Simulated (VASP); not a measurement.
# SrScO3 (Pm-3m) in VASP: notebook

One crystal, SrScO3, is run at these levels: r2SCAN; tasks: single point.

Everything below comes from runs of VASP 6.6.1. Logs are shortened: lines on timing, memory, paths and dates and some standing lists are left out, and cuts for length are marked.

## 1. The structure

The structure is cubic, space group Pm-3m (No. 221). The conventional cell has a = 4.140 Å, b = 4.140 Å, c = 4.140 Å, α = 90.00°, β = 90.00°, γ = 90.00°. Sr (site symmetry m-3m) is surrounded by 12 O at 2.93 Å. Around Sc (site symmetry m-3m) lie 6 O at 2.07 Å. O (site symmetry 4/mmm) has 2 Sc at 2.07 Å as nearest neighbours.

The cell comes from a database or a generator and needn't be the stable form of this composition.

## 2. Single point, r2SCAN

Contents of POSCAR:

```
SrScO3
1.0
    4.1399300000      0.0000000000      0.0000000000
    0.0000000000      4.1399300000      0.0000000000
    0.0000000000      0.0000000000      4.1399300000
Sr Sc O
1 1 3
Direct
    0.0000000000      0.0000000000      0.0000000000
    0.5000000000      0.5000000000      0.5000000000
    0.5000000000      0.5000000000      0.0000000000
    0.5000000000      0.0000000000      0.5000000000
    0.0000000000      0.5000000000      0.5000000000
```

Contents of INCAR.step1:

```
SYSTEM = SrScO3
  PREC = Accurate
  ENCUT = 520
  ISMEAR = 0
  SIGMA = 0.05
  LREAL = .False.
  LASPH = .True.
  NELM = 100
  NBANDS = 28
  GGA = PE
  ALGO = Normal
  EDIFF = 1E-4
  LWAVE = .True.
  LCHARG = .False.
```

Contents of INCAR.step2:

```
SYSTEM = SrScO3
  PREC = Accurate
  ENCUT = 520
  EDIFF = 1E-6
  ISMEAR = 0
  SIGMA = 0.05
  LREAL = .False.
  LASPH = .True.
  NELM = 100
  ALGO = Normal
  ISIF = 2
  LWAVE = .False.
  LCHARG = .True.
  METAGGA = R2SCAN
  LMIXTAU = .True.
  LELF = .True.
  LVHAR = .True.
  NBANDS = 28
  ISTART = 1
```

Contents of KPOINTS:

```
regular mesh
0
Gamma
  3 3 3
  0 0 0
```

Potentials or basis: VASP PAW PBE potentials, release 64 (Sr_sv, Sc_sv, O).

The run is started by

```
$ cat potpaw_PBE.64/Sr_sv/POTCAR potpaw_PBE.64/Sc_sv/POTCAR potpaw_PBE.64/O/POTCAR > POTCAR
$ cp INCAR.step1 INCAR
$ mpirun -np 1 vasp_std > vasp.out
$ cp INCAR.step2 INCAR
$ mpirun -np 1 vasp_std > vasp.out
```

OUTCAR:

```text
SYSTEM = SrScO3
   PREC = Accurate
   ENCUT = 520
   EDIFF = 1E-6
   ISMEAR = 0
   LREAL = .False.
   LASPH = .True.
   NELM = 100
   ISIF = 2
   METAGGA = R2SCAN
   ISTART = 1

 ion  position               nearest neighbor table
   1  0.000  0.000  0.000-   3 2.93   4 2.93   5 2.93   4 2.93   5 2.93   3 2.93   5 2.93   5 2.93
                             3 2.93   4 2.93   4 2.93   3 2.93   2 3.59   2 3.59   2 3.59   2 3.59
   2  0.500  0.500  0.500-   3 2.07   4 2.07   5 2.07   3 2.07   4 2.07   5 2.07   1 3.59   1 3.59
                             1 3.59   1 3.59   1 3.59   1 3.59   1 3.59   1 3.59
   3  0.500  0.500  0.000-   2 2.07   2 2.07   1 2.93   1 2.93   1 2.93   1 2.93
   4  0.500  0.000  0.500-   2 2.07   2 2.07   1 2.93   1 2.93   1 2.93   1 2.93
   5  0.000  0.500  0.500-   2 2.07   2 2.07   1 2.93   1 2.93   1 2.93   1 2.93

  LATTYP: Found a simple cubic cell.
 ALAT       =     4.1399300000

  Lattice vectors:

 A1 = (   4.1399300000,   0.0000000000,   0.0000000000)
 A2 = (   0.0000000000,   4.1399300000,   0.0000000000)
 A3 = (   0.0000000000,   0.0000000000,   4.1399300000)

Analysis of symmetry for initial positions (statically):
=====================================================================
 Subroutine PRICEL returns:
 Original cell was already a primitive cell.

 Routine SETGRP: Setting up the symmetry group for a
 simple cubic supercell.

 Subroutine GETGRP returns: Found 48 space group operations
 (whereof 48 operations were pure point group operations)
 out of a pool of 48 trial point group operations.

The static configuration has the point symmetry O_h .

Analysis of symmetry for dynamics (positions and initial velocities):
=====================================================================
 Subroutine PRICEL returns:
 Original cell was already a primitive cell.

 Routine SETGRP: Setting up the symmetry group for a
 simple cubic supercell.

 Subroutine GETGRP returns: Found 48 space group operations
 (whereof 48 operations were pure point group operations)
 out of a pool of 48 trial point group operations.

The dynamic configuration has the point symmetry O_h .

 Subroutine INISYM returns: Found 48 space group operations
 (whereof 48 operations are pure point group operations),
 and found     1 'primitive' translations

----------------------------------------------------------------------------------------

                                     Primitive cell

  volume of cell :      70.9543

  direct lattice vectors                    reciprocal lattice vectors
     4.139930000  0.000000000  0.000000000     0.241549978  0.000000000  0.000000000
     0.000000000  4.139930000  0.000000000     0.000000000  0.241549978  0.000000000
     0.000000000  0.000000000  4.139930000     0.000000000  0.000000000  0.241549978

  length of vectors
     4.139930000  4.139930000  4.139930000     0.241549978  0.241549978  0.241549978

  position of ions in fractional coordinates (direct lattice)
     0.000000000  0.000000000  0.000000000
     0.500000000  0.500000000  0.500000000
     0.500000000  0.500000000  0.000000000
     0.500000000  0.000000000  0.500000000
     0.000000000  0.500000000  0.500000000

  ion indices of the primitive-cell ions
   primitive index   ion index
                 1           1
                 2           2
                 3           3
                 4           4
                 5           5

----------------------------------------------------------------------------------------

 KPOINTS: regular mesh

Automatic generation of k-mesh.
 Grid dimensions read from file:
 generate k-points for:    3    3    3

 Generating k-lattice:

  Cartesian coordinates                     Fractional coordinates (reciprocal lattice)
     0.080516659  0.000000000  0.000000000     0.333333333  0.000000000  0.000000000
     0.000000000  0.080516659  0.000000000     0.000000000  0.333333333  0.000000000
     0.000000000  0.000000000  0.080516659     0.000000000  0.000000000  0.333333333

  Length of vectors
     0.080516659  0.080516659  0.080516659

  Shift w.r.t. Gamma in fractional coordinates (k-lattice)
     0.000000000  0.000000000  0.000000000

 Subroutine IBZKPT returns following result:
 ===========================================

 Found      4 irreducible k-points:

 Following reciprocal coordinates:
            Coordinates               Weight
  0.000000  0.000000  0.000000      1.000000
  0.333333  0.000000  0.000000      6.000000
  0.333333  0.333333  0.000000     12.000000
  0.333333  0.333333  0.333333      8.000000
   k-points           NKPTS =      4   k-points in BZ     NKDIM =      4   number of bands    NBANDS=     28
   number of dos      NEDOS =    301   number of ions     NIONS =      5
   total plane-waves  NPLWV =  32768
   dimension x,y,z NGX =    32 NGY =   32 NGZ =   32
   dimension x,y,z NGXF=    64 NGYF=   64 NGZF=   64
   ions per type =               1   1   3
   NGX,Y,Z   is equivalent  to a cutoff of  12.85, 12.85, 12.85 a.u.
   NGXF,Y,Z  is equivalent  to a cutoff of  25.70, 25.70, 25.70 a.u.
 SYSTEM =  SrScO3
   PREC   = accura    normal or accurate (medium, high low for compatibility)
   ISTART =      1    job   : 0-new  1-cont  2-samecut
   ICHARG =      0    charge: 1-file 2-atom 10-const
   ISPIN  =      1    spin polarized calculation?
   LNONCOLLINEAR =      F non collinear calculations
   LSORBIT =      F    spin-orbit coupling
   LASPH  =      T    aspherical Exc in radial PAW
   ENCUT  =  520.0 eV  38.22 Ry    6.18 a.u.   7.70  7.70  7.70*2*pi/ulx,y,z
   NELM   =    100;   NELMIN=  2; NELMDL=  0     # of ELM steps
   EDIFF  = 0.1E-05   stopping-criterion for ELM
   LREAL  =      F    real-space projection
   EDIFFG = 0.1E-04   stopping-criterion for IOM
   NSW    =      0    number of steps for IOM
   IBRION =     -1    ionic relax: 0-MD 1-quasi-New 2-CG
   NFREE  =      0    steps in history (QN), initial steepest desc. (CG)
   ISIF   =      2    stress and relaxation
   ISYM   =      2    0-nonsym 1-usesym 2-fastsym
   POTIM  = 0.5000    time-step for ionic-motion
   TEBEG  =    0.0;   TEEND  =   0.0 temperature during run
   PSTRESS=    0.0 pullay stress
   NELECT =      39.0000    total number of electrons
   NUPDOWN=      -1.0000    fix difference up-down
   EMIN   =  10.00;   EMAX   =-10.00  energy-range for DOS
   EFERMI =   0.00;   METHOD = LEGACY
   ISMEAR =     0;   SIGMA  =   0.05  broadening in eV -4-tet -1-fermi 0-gaus
   EFERMI_NEDOS =   21; number of points for ismear=-14 and -15
   IALGO  =     38    algorithm
   IMIX   =      4    mixing-type and parameters
     AMIX     =   0.40;   BMIX     =  1.00
     AMIX_MAG =   1.60;   BMIX_MAG =  1.00
  volume/ion in A,a.u.               =      14.19        95.76
  Fermi-wavevector in a.u.,A,eV,Ry     =   1.341024  2.534169 24.467991  1.798347
  Thomas-Fermi vector in A             =   2.469291
   LORBIT       =      0    0 simple, 1 ext, 2 COOP (PROOUT), +10 PAW based schemes
   METAGGA = R2SCAN    functional components
   LHFCALC =     F    Hartree Fock is set to
   AEXX    =    0.0000 exact exchange contribution
   IVDW    =     0    specifies the selected vdW correction
   LEPSILON=     F    determine dielectric tensor
   LRPA    =     F    only Hartree local field effects (RPA)
 non-spin polarized calculation
 Gauss-broadening in eV      SIGMA  =   0.05
  energy-cutoff  :      520.00
  volume of cell :       70.95
 maximum number of plane-waves:      1935
 NGX is ok and might be reduce to    32
   NGX = 15   NGY = 15   NGZ = 15

 number of electron      39.0000008 magnetization

 Free energy of the ion-electron system (eV)
  ---------------------------------------------------
  ext. energy  EPLUGINS =         0.00000000
  ---------------------------------------------------
  free energy    TOTEN  =       -59.30014741 eV

  energy without entropy =      -59.28805267  energy(sigma->0) =      -59.29410004

 E-fermi :   1.2965     XC(G=0): -10.9176

 val. band max:        1.2645018776   @ k =   0.3333   0.3333   0.0000
 cond. band min:       1.3683019825   @ k =   0.3333   0.3333   0.3333
 fundamental gap:      0.1038001050
 Fermi energy:         1.2965308852

 k-point     1 :       0.0000    0.0000    0.0000
  band No.  band energies     occupation
      1     -46.7913      2.00000
      2     -32.8508      2.00000
      3     -24.5627      2.00000
      4     -24.5627      2.00000
      5     -24.5627      2.00000
      6     -15.9577      2.00000
[... 20 lines left out ...]
     27       9.2632      0.00000
     28       9.2632      0.00000

 k-point     2 :       0.3333    0.0000    0.0000
  band No.  band energies     occupation
      1     -46.7894      2.00000
      2     -32.8446      2.00000
      3     -24.6955      2.00000
      4     -24.5595      2.00000
      5     -24.5595      2.00000
      6     -16.0540      2.00000
[... 20 lines left out ...]
     27       9.2895      0.00000
     28       9.8929      0.00000

 k-point     3 :       0.3333    0.3333    0.0000
  band No.  band energies     occupation
      1     -46.7874      2.00000
      2     -32.8382      2.00000
      3     -24.6944      2.00000
      4     -24.6939      2.00000
      5     -24.5565      2.00000
      6     -15.7607      2.00000
[... 20 lines left out ...]
     27      10.1194      0.00000
     28      10.4388      0.00000

 k-point     4 :       0.3333    0.3333    0.3333
  band No.  band energies     occupation
      1     -46.7855      2.00000
      2     -32.8322      2.00000
      3     -24.6916      2.00000
      4     -24.6900      2.00000
      5     -24.6900      2.00000
      6     -15.3629      2.00000
[... 20 lines left out ...]
     27      10.3971      0.00000
     28      10.3971      0.00000

------------------------ aborting loop because EDIFF is reached ----------------------------------------

  FORCE on cell =-STRESS in cart. coord.  units (eV):
  Direction    XX          YY          ZZ          XY          YZ          ZX
  --------------------------------------------------------------------------------------
  -------------------------------------------------------------------------------------
  Total       -1.1904179     -1.1904179     -1.1904179     -0.0000000     -0.0000000      0.0000000
  in kB      -26.8801106    -26.8801106    -26.8801106     -0.0000000     -0.0000000      0.0000000
  external PRESSURE =     -26.8801106 kB  Pullay stress =       0.0000000 kB

 VOLUME and BASIS-vectors are now :
 -----------------------------------------------------------------------------
  energy-cutoff  :      520.00
  volume of cell :       70.95
      direct lattice vectors                 reciprocal lattice vectors
     4.139930000  0.000000000  0.000000000     0.241549978  0.000000000  0.000000000
     0.000000000  4.139930000  0.000000000     0.000000000  0.241549978  0.000000000
     0.000000000  0.000000000  4.139930000     0.000000000  0.000000000  0.241549978

 POSITION                                       TOTAL-FORCE (eV/Angst)
 -----------------------------------------------------------------------------------
      0.00000      0.00000      0.00000         0.000000      0.000000      0.000000
      2.06996      2.06996      2.06996         0.000000      0.000000      0.000000
      2.06996      2.06996      0.00000         0.000000      0.000000      0.000000
      2.06996      0.00000      2.06996         0.000000      0.000000      0.000000
      0.00000      2.06996      2.06996         0.000000      0.000000      0.000000
 -----------------------------------------------------------------------------------
    total drift:                                0.000000     -0.000000     -0.000000

  FREE ENERGIE OF THE ION-ELECTRON SYSTEM (eV)
  ---------------------------------------------------
  free  energy   TOTEN  =       -59.3001474061 eV

  energy  without entropy=      -59.2880526676  energy(sigma->0) =      -59.29410004
```

Run time: 20 s. Hardware: 1 thread of Intel Xeon 6975P-C (Granite Rapids), shared host; peak memory 0.18 GiB.

Results:

- Free energy: -59.3001 eV
- Pressure: -2.7 GPa
- Band gap on the k mesh: none (metal or under the smearing width)

Caveat: the k mesh is coarse (spacing up to 0.51 Å⁻¹), so the values aren't converged; the PAW data sets were made with another functional, which shifts forces and pressure a little; an odd number of electrons without spin polarisation forces a metal; a magnetic or distorted state may lie lower.

## 3. Single point, r2SCAN

POSCAR is that of step 2.

Contents of INCAR.step1:

```
  PREC = Accurate
  ENCUT = 520
  ISMEAR = 0
  SIGMA = 0.05
  LREAL = F
  LASPH = T
  NELM = 80
  NBANDS = 28
  GGA = PE
  ALGO = Normal
  EDIFF = 1E-4
  LWAVE = T
  LCHARG = F
```

Contents of INCAR.step2:

```
  PREC = Accurate
  ENCUT = 520
  EDIFF = 1E-6
  ISMEAR = 0
  SIGMA = 0.05
  LREAL = F
  LASPH = T
  NELM = 80
  ALGO = Normal
  ISIF = 2
  LWAVE = F
  LCHARG = F
  METAGGA = R2SCAN
  LMIXTAU = T
  NBANDS = 28
  ISTART = 1
```

Contents of KPOINTS:

```
regular mesh
0
Gamma
  3 3 3
```

Potentials or basis: VASP PAW PBE potentials, release 64 (Sr_sv, Sc_sv, O).

The run is started by

```
$ cat potpaw_PBE.64/Sr_sv/POTCAR potpaw_PBE.64/Sc_sv/POTCAR potpaw_PBE.64/O/POTCAR > POTCAR
$ cp INCAR.step1 INCAR
$ mpirun -np 1 vasp_std > vasp.out
$ cp INCAR.step2 INCAR
$ mpirun -np 1 vasp_std > vasp.out
```

Wall time 20 s (1 thread of Intel Xeon 6975P-C (Granite Rapids), shared host); peak memory 0.18 GiB.

It converged, with:

| Item | Value |
| --- | --- |
| Free energy | -59.3001 eV |
| Pressure | -2.7 GPa |
| Band gap on the k mesh | none (metal or under the smearing width) |

Levels at points of the mesh, in eV from the Fermi level:
```csv
k point,band 17,band 18,band 19,band 20,band 21,band 22
"(0.00, 0.00, 0.00)",-0.61,0.13,0.13,0.13,5.29,5.29
```

Caveat: the k mesh is coarse (spacing up to 0.51 Å⁻¹), so the values aren't converged; the PAW data sets were made with another functional, which shifts forces and pressure a little; an odd number of electrons without spin polarisation forces a metal; a magnetic or distorted state may lie lower.
